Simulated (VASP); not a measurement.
# LiVP2HO8 (P2_1) in VASP: electric field gradients with PBEsol+U

Aim: the electric field gradients of LiVP2HO8 with PBEsol+U.

Program: VASP 6.6.1. These are calculated values, not measurements. Logs are shortened: lines on timing, memory, paths and dates and some standing lists are left out, and cuts for length are marked.

## (1) The cell of the first run

The structure is monoclinic, space group P2_1 (No. 4). The conventional cell has a = 4.875 Å, b = 8.012 Å, c = 7.481 Å, α = 90.00°, β = 105.04°, γ = 90.00°. V (site symmetry 1) has 6 O at 1.77 to 2.09 Å within 2.4 Å. P (site symmetry 1) has 4 O at 1.54 to 1.56 Å within 2.0 Å. P (site symmetry 1) has 4 O at 1.51 to 1.59 Å within 2.0 Å. O (site symmetry 1) has 1 P at 1.59 Å and 1 V at 1.77 Å within 2.1 Å. O (site symmetry 1) has 1 P at 1.54 Å and 1 V at 2.05 Å and 1 Li at 2.16 Å within 2.2 Å. Within 2.1 Å of O (site symmetry 1) lie 1 P at 1.55 Å and 1 Li at 2.04 Å and 1 V at 2.09 Å. Within 1.4 Å of O (site symmetry 1) lie 1 H at 1.06 Å. O (site symmetry 1) has 1 P at 1.54 Å and 1 V at 1.93 Å within 2.1 Å.

## (2) Electric field gradients, PBEsol+U, collinear spin, ferromagnetic start

Input file INCAR:

```
SYSTEM = LiVP2HO8
  PREC = Accurate
  ENCUT = 520
  EDIFF = 1E-8
  ISMEAR = -1
  SIGMA = 0.02
  LREAL = Auto
  LASPH = .True.
  NELM = 150
  ALGO = Normal
  ISIF = 2
  LWAVE = .False.
  LCHARG = .False.
  ISPIN = 2
  MAGMOM = 1 1 0 0 0 0 0 0 0 0 0 0 0 0 0 0 0 0 0 0 0 0 0 0 0 0
  LORBIT = 11
  LMAXMIX = 4
  LDAU = .True.
  LDAUTYPE = 2
  LDAUL = 2 -1 -1 -1 -1
  LDAUU = 3.25 0 0 0 0
  LDAUJ = 0 0 0 0 0
  LDAUPRINT = 1
  GGA = PS
  LEFG = .True.
  NBANDS = 98
  KPAR = 4
```

Input file KPOINTS:

```
Automatic mesh
0
Gamma
  5 3 3
  0 0 0
```

Input file POSCAR:

```
LiVP2HO8
1.0
    4.8747918426      0.0000000000      0.0000000000
    0.0000000000      8.0124020024      0.0000000000
   -1.9413142222      0.0000000000      7.2247272682
V P O Li H
2 4 16 2 2
Direct
    0.7412865728      0.9984562280      0.2340979647
    0.2587134272      0.4984562280      0.7659020353
    0.6287975010      0.6580006595      0.4929095183
    0.3712024990      0.1580006595      0.5070904817
    0.1206873439      0.8464054379      0.9819020004
    0.8793126561      0.3464054379      0.0180979996
    0.5982343317      0.4384459932      0.9039171421
    0.7265781373      0.8274819270      0.4360254437
    0.5790492081      0.1759538230      0.3834935088
    0.5030031574      0.5490082499      0.3184589622
    0.4017656683      0.9384459932      0.0960828579
    0.2082990059      0.6701912490      0.9362724400
    0.4969968426      0.0490082499      0.6815410378
    0.4209507919      0.6759538230      0.6165064912
    0.0662193608      0.3373675114      0.8807627947
    0.9916726030      0.9407278787      0.8045111655
    0.2734218627      0.3274819270      0.5639745563
    0.1024861763      0.0569433521      0.4041069508
    0.0083273970      0.4407278787      0.1954888345
    0.9337806392      0.8373675114      0.1192372053
    0.7917009941      0.1701912490      0.0637275600
    0.8975138237      0.5569433521      0.5958930492
    0.1525663520      0.8742009070      0.6043556137
    0.8474336480      0.3742009070      0.3956443863
    0.7108855169      0.0115847832      0.7315455155
    0.2891144831      0.5115847832      0.2684544845
```

Potentials or basis: VASP PAW PBE potentials, release 64 (V_sv, P, O, Li_sv, H).

Launch:

```bash
> cat potpaw_PBE.64/V_sv/POTCAR potpaw_PBE.64/P/POTCAR potpaw_PBE.64/O/POTCAR potpaw_PBE.64/Li_sv/POTCAR potpaw_PBE.64/H/POTCAR > POTCAR
> mpirun -np 4 vasp_std > vasp.out
```

OUTCAR:

```text
SYSTEM = LiVP2HO8
   PREC = Accurate
   ENCUT = 520
   EDIFF = 1E-8
   ISMEAR = -1
   LREAL = Auto
   LASPH = .True.
   NELM = 150
   ISIF = 2
   ISPIN = 2
   LORBIT = 11
   GGA = PS

 ion  position               nearest neighbor table
   1  0.741  0.998  0.234-  11 1.77  20 1.92  21 1.93  18 1.94   8 2.05   9 2.09
   2  0.259  0.498  0.766-   7 1.77  15 1.92  12 1.93  22 1.94  17 2.05  14 2.09
   3  0.629  0.658  0.493-   8 1.54  14 1.55  10 1.56  22 1.56  24 2.69
   4  0.371  0.158  0.507-  17 1.54   9 1.55  13 1.56  18 1.56  23 2.69
   5  0.121  0.846  0.982-  16 1.51  12 1.54  20 1.54  11 1.59
   6  0.879  0.346  0.018-  19 1.51  21 1.54  15 1.54   7 1.59
   7  0.598  0.438  0.904-   6 1.59   2 1.77
   8  0.727  0.827  0.436-   3 1.54   1 2.05  23 2.16
   9  0.579  0.176  0.383-   4 1.55  24 2.04   1 2.09
  10  0.503  0.549  0.318-  26 1.06   3 1.56  24 2.15
  11  0.402  0.938  0.096-   5 1.59   1 1.77
  12  0.208  0.670  0.936-   5 1.54   2 1.93
  13  0.497  0.049  0.682-  25 1.06   4 1.56  23 2.15
  14  0.421  0.676  0.617-   3 1.55  23 2.04   2 2.09
  15  0.066  0.337  0.881-   6 1.54   2 1.92
  16  0.992  0.941  0.805-   5 1.51  23 1.94
  17  0.273  0.327  0.564-   4 1.54   2 2.05  24 2.16
  18  0.102  0.057  0.404-   4 1.56   1 1.94  23 2.06
  19  0.008  0.441  0.195-   6 1.51  24 1.94
  20  0.934  0.837  0.119-   5 1.54   1 1.92
  21  0.792  0.170  0.064-   6 1.54   1 1.93
  22  0.898  0.557  0.596-   3 1.56   2 1.94  24 2.06
  23  0.153  0.874  0.604-  16 1.94  14 2.04  18 2.06  13 2.15   8 2.16   4 2.69
  24  0.847  0.374  0.396-  19 1.94   9 2.04  22 2.06  10 2.15  17 2.16   3 2.69
  25  0.711  0.012  0.732-  13 1.06
  26  0.289  0.512  0.268-  10 1.06

  LATTYP: Found a simple monoclinic cell.
 ALAT       =     4.8747918426
 B/A-ratio  =     1.6436398232
 C/A-ratio  =     1.5346299588
 COS(beta)  =    -0.2594992388

  Lattice vectors:

 A1 = (   4.8747918426,   0.0000000000,   0.0000000000)
 A2 = (   0.0000000000,   8.0124020024,   0.0000000000)
 A3 = (  -1.9413142222,   0.0000000000,   7.2247272682)

Analysis of symmetry for initial positions (statically):
=====================================================================
 Subroutine PRICEL returns:
 Original cell was already a primitive cell.

 Routine SETGRP: Setting up the symmetry group for a
 simple monoclinic supercell.

 Subroutine GETGRP returns: Found  2 space group operations
 (whereof  1 operations were pure point group operations)
[... 3202 lines left out ...]
 -----------------------------------------------------------------------------------
      3.15916      8.00003      1.69129         0.182666      0.081464      0.284412
     -0.22568      3.99383      5.53343        -0.182666      0.081464     -0.284412
      2.10836      5.27217      3.56114         0.026390     -0.033885     -0.014717
      0.82511      1.26596      3.66359        -0.026390     -0.033885      0.014717
     -1.31785      6.78174      7.09397         0.043047      0.034668      0.057420
      4.25133      2.77554      0.13075        -0.043047      0.034668     -0.057420
[... 18 lines left out ...]
      2.04526      0.09282      5.28522         0.061594     -0.030024      0.049949
      0.88822      4.09902      1.93951        -0.061594     -0.030024     -0.049949
 -----------------------------------------------------------------------------------
    total drift:                                0.000000     -0.025960      0.000000

  FREE ENERGIE OF THE ION-ELECTRON SYSTEM (eV)
  ---------------------------------------------------
  free  energy   TOTEN  =      -187.5785277589 eV

  energy  without entropy=     -187.5785277589  energy(sigma->0) =     -187.57852776

 Electric field gradients (V/A^2)
---------------------------------------------------------------------
 ion       V_xx      V_yy      V_zz      V_xy      V_xz      V_yz
---------------------------------------------------------------------
   1       9.766   -18.096     8.330     0.429    25.391    -5.302
   2       9.766   -18.096     8.330    -0.429    25.391     5.302
   3      -3.216     0.584     2.632   -13.931    11.836     3.083
   4      -3.216     0.584     2.632    13.931    11.836    -3.083
   5      16.813     5.708   -22.522    21.493    14.031    15.961
   6      16.813     5.708   -22.522   -21.493    14.031   -15.961
[... 18 lines left out ...]
  25      12.915    -7.120    -5.796    -5.960     7.093    -3.120
  26      12.915    -7.120    -5.796     5.960     7.093     3.120
---------------------------------------------------------------------

 Electric field gradients after diagonalization (V/A^2)
 (convention: |V_zz| > |V_xx| > |V_yy|)
----------------------------------------------------------------------
 ion       V_xx      V_yy      V_zz     asymmetry (V_yy - V_xx)/ V_zz
----------------------------------------------------------------------
   1     -21.542   -13.127    34.668       0.243
   2     -21.542   -13.127    34.668       0.243
   3      15.903     4.809   -20.711       0.536
   4      15.903     4.809   -20.711       0.536
   5     -30.203   -10.210    40.413       0.495
   6     -30.203   -10.210    40.413       0.495
[... 18 lines left out ...]
  25      -9.650    -7.474    17.124       0.127
  26      -9.650    -7.474    17.124       0.127
----------------------------------------------------------------------

           NMR quadrupolar parameters

 Cq : quadrupolar parameter    Cq=e*Q*V_zz/h
 eta: asymmetry parameters     (V_yy - V_xx)/ V_zz
 Q  : nuclear electric quadrupole moment in mb (millibarn)
----------------------------------------------------------------------
 ion       Cq(MHz)       eta       Q (mb)
----------------------------------------------------------------------
   1       0.084       0.243       1.000
   2       0.084       0.243       1.000
   3      -0.050       0.536       1.000
   4      -0.050       0.536       1.000
   5       0.098       0.495       1.000
   6       0.098       0.495       1.000
[... 18 lines left out ...]
  25       0.041       0.127       1.000
  26       0.041       0.127       1.000
----------------------------------------------------------------------

 total charge

# of ion       s       p       d       tot
------------------------------------------
    1        2.265   6.314   2.729  11.309
    2        2.265   6.314   2.729  11.309
    3        0.904   1.492   0.000   2.397
    4        0.904   1.492   0.000   2.397
    5        0.905   1.500   0.000   2.405
    6        0.905   1.500   0.000   2.405
[... 18 lines left out ...]
   25        0.488   0.108   0.000   0.595
   26        0.488   0.108   0.000   0.595
--------------------------------------------------
tot         38.094  76.452   5.459 120.005

 magnetization (x)

# of ion       s       p       d       tot
------------------------------------------
    1        0.007   0.008   1.019   1.035
    2        0.007   0.008   1.019   1.035
    3        0.000   0.001   0.000   0.001
    4        0.000   0.001   0.000   0.001
    5        0.001   0.003   0.000   0.004
    6        0.001   0.003   0.000   0.004
[... 18 lines left out ...]
   25        0.000  -0.000   0.000   0.000
   26        0.000  -0.000   0.000   0.000
--------------------------------------------------
tot          0.010  -0.129   2.038   1.919
```

It took 7 min on 4 MPI ranks of Intel Xeon Platinum 8559C (Emerald Rapids), shared host; peak memory 0.8 GiB.

Results:

| Quantity | Value |
| --- | --- |
| Free energy | -187.5785 eV |
| Largest force | 0.516 eV/Å |
| Band gap on the k mesh | 1.53 eV |
| Net moment | 2.00 μB per cell |
| Site moments | V +1.03; P +0.00; O -0.05, +0.00, -0.00, -0.01, -0.02 (each value once); Li +0.00; H +0.00 μB |
| Largest electric field gradient by atom | V +34.7; P -20.7, +40.4 (each value once); O +86.6, +104.7, +95.4, +113.1, +104.0, +94.6, +86.7, +98.7 (each value once); Li +1.0; H +17.1 V/Å² |
| Valence electrons inside the program's atomic spheres | V 11.31; P 2.40; O 5.14, 5.15, 5.13, 5.21, 5.16 (each value once); Li 2.07; H 0.59 |

Forces in eV/Å, atoms in the order of the input:
```
V    0.183  0.081  0.284
V   -0.183  0.081 -0.284
P    0.026 -0.034 -0.015
P   -0.026 -0.034  0.015
P    0.043  0.035  0.057
P   -0.043  0.035 -0.057
O    0.396 -0.142  0.298
O   -0.026 -0.008  0.019
O   -0.014  0.032  0.018
O    0.027  0.020  0.058
O   -0.396 -0.142 -0.298
O   -0.036  0.084  0.068
O   -0.027  0.020 -0.058
O    0.014  0.032 -0.018
O   -0.079 -0.110  0.055
O   -0.030  0.024 -0.028
O    0.026 -0.008 -0.019
O    0.114  0.046  0.098
O    0.030  0.024  0.028
O    0.079 -0.110 -0.055
O    0.036  0.084 -0.068
O   -0.114  0.046 -0.098
Li   0.003  0.001 -0.001
Li  -0.003  0.001  0.001
H    0.062 -0.030  0.050
H   -0.062 -0.030 -0.050
```

Levels at points of the mesh, in eV from the valence-band top:
Spin up:
```tsv
k point	band 72	band 73	band 74	band 75	band 76	band 77	band 78	band 79	band 80	band 81
(0.00, 0.00, 0.00)	-0.73	-0.55	-0.49	-0.42	-0.17	1.67	1.69	1.75	2.00	3.25
```
Spin down:
```tsv
k point	band 70	band 71	band 72	band 73	band 74	band 75	band 76	band 77	band 78	band 79
(0.00, 0.00, 0.00)	-0.88	-0.87	-0.68	-0.54	-0.48	2.40	2.44	2.49	2.69	3.44
```

Electric field gradients, principal values (V/Å²):
```
 atom    least   middle  greatest (by size)
  1 V  -13.127  -21.542              34.668
  2 V  -13.127  -21.542              34.668
  3 P    4.809   15.903             -20.711
  4 P    4.809   15.903             -20.711
  5 P  -10.210  -30.203              40.413
  6 P  -10.210  -30.203              40.413
  7 O  -41.727  -44.886              86.613
  8 O  -39.523  -65.131             104.654
  9 O  -29.604  -65.774              95.378
 10 O  -23.879  -89.225             113.104
 11 O  -41.727  -44.886              86.613
 12 O  -43.417  -60.619             104.036
 13 O  -23.879  -89.225             113.104
 14 O  -29.604  -65.774              95.378
 15 O  -40.140  -54.449              94.589
 16 O  -31.411  -55.305              86.715
 17 O  -39.523  -65.131             104.654
 18 O  -40.331  -58.354              98.685
 19 O  -31.411  -55.305              86.715
 20 O  -40.140  -54.449              94.589
 21 O  -43.417  -60.619             104.036
 22 O  -40.331  -58.354              98.685
23 Li   -0.167   -0.849               1.016
24 Li   -0.167   -0.849               1.016
 25 H   -7.474   -9.650              17.124
 26 H   -7.474   -9.650              17.124
```

Eigenvalues of the final occupation matrices:
| site | spin | trace | eigenvalues |
| --- | --- | --- | --- |
| site 1 d | 1 | 1.89 | 0.19 0.20 0.25 0.32 0.94 |
| site 1 d | 2 | 0.87 | 0.07 0.14 0.15 0.23 0.29 |
| site 2 d | 1 | 1.89 | 0.19 0.20 0.25 0.32 0.94 |
| site 2 d | 2 | 0.87 | 0.07 0.14 0.15 0.23 0.29 |

Caveat: without QUAD_EFG the Cq values of the log hold for a quadrupole moment of 1 mb, not for the nuclei; the PAW data sets were made with another functional, which shifts forces and pressure a little; an odd mesh through Γ misses points on the zone boundary, where band edges can lie.
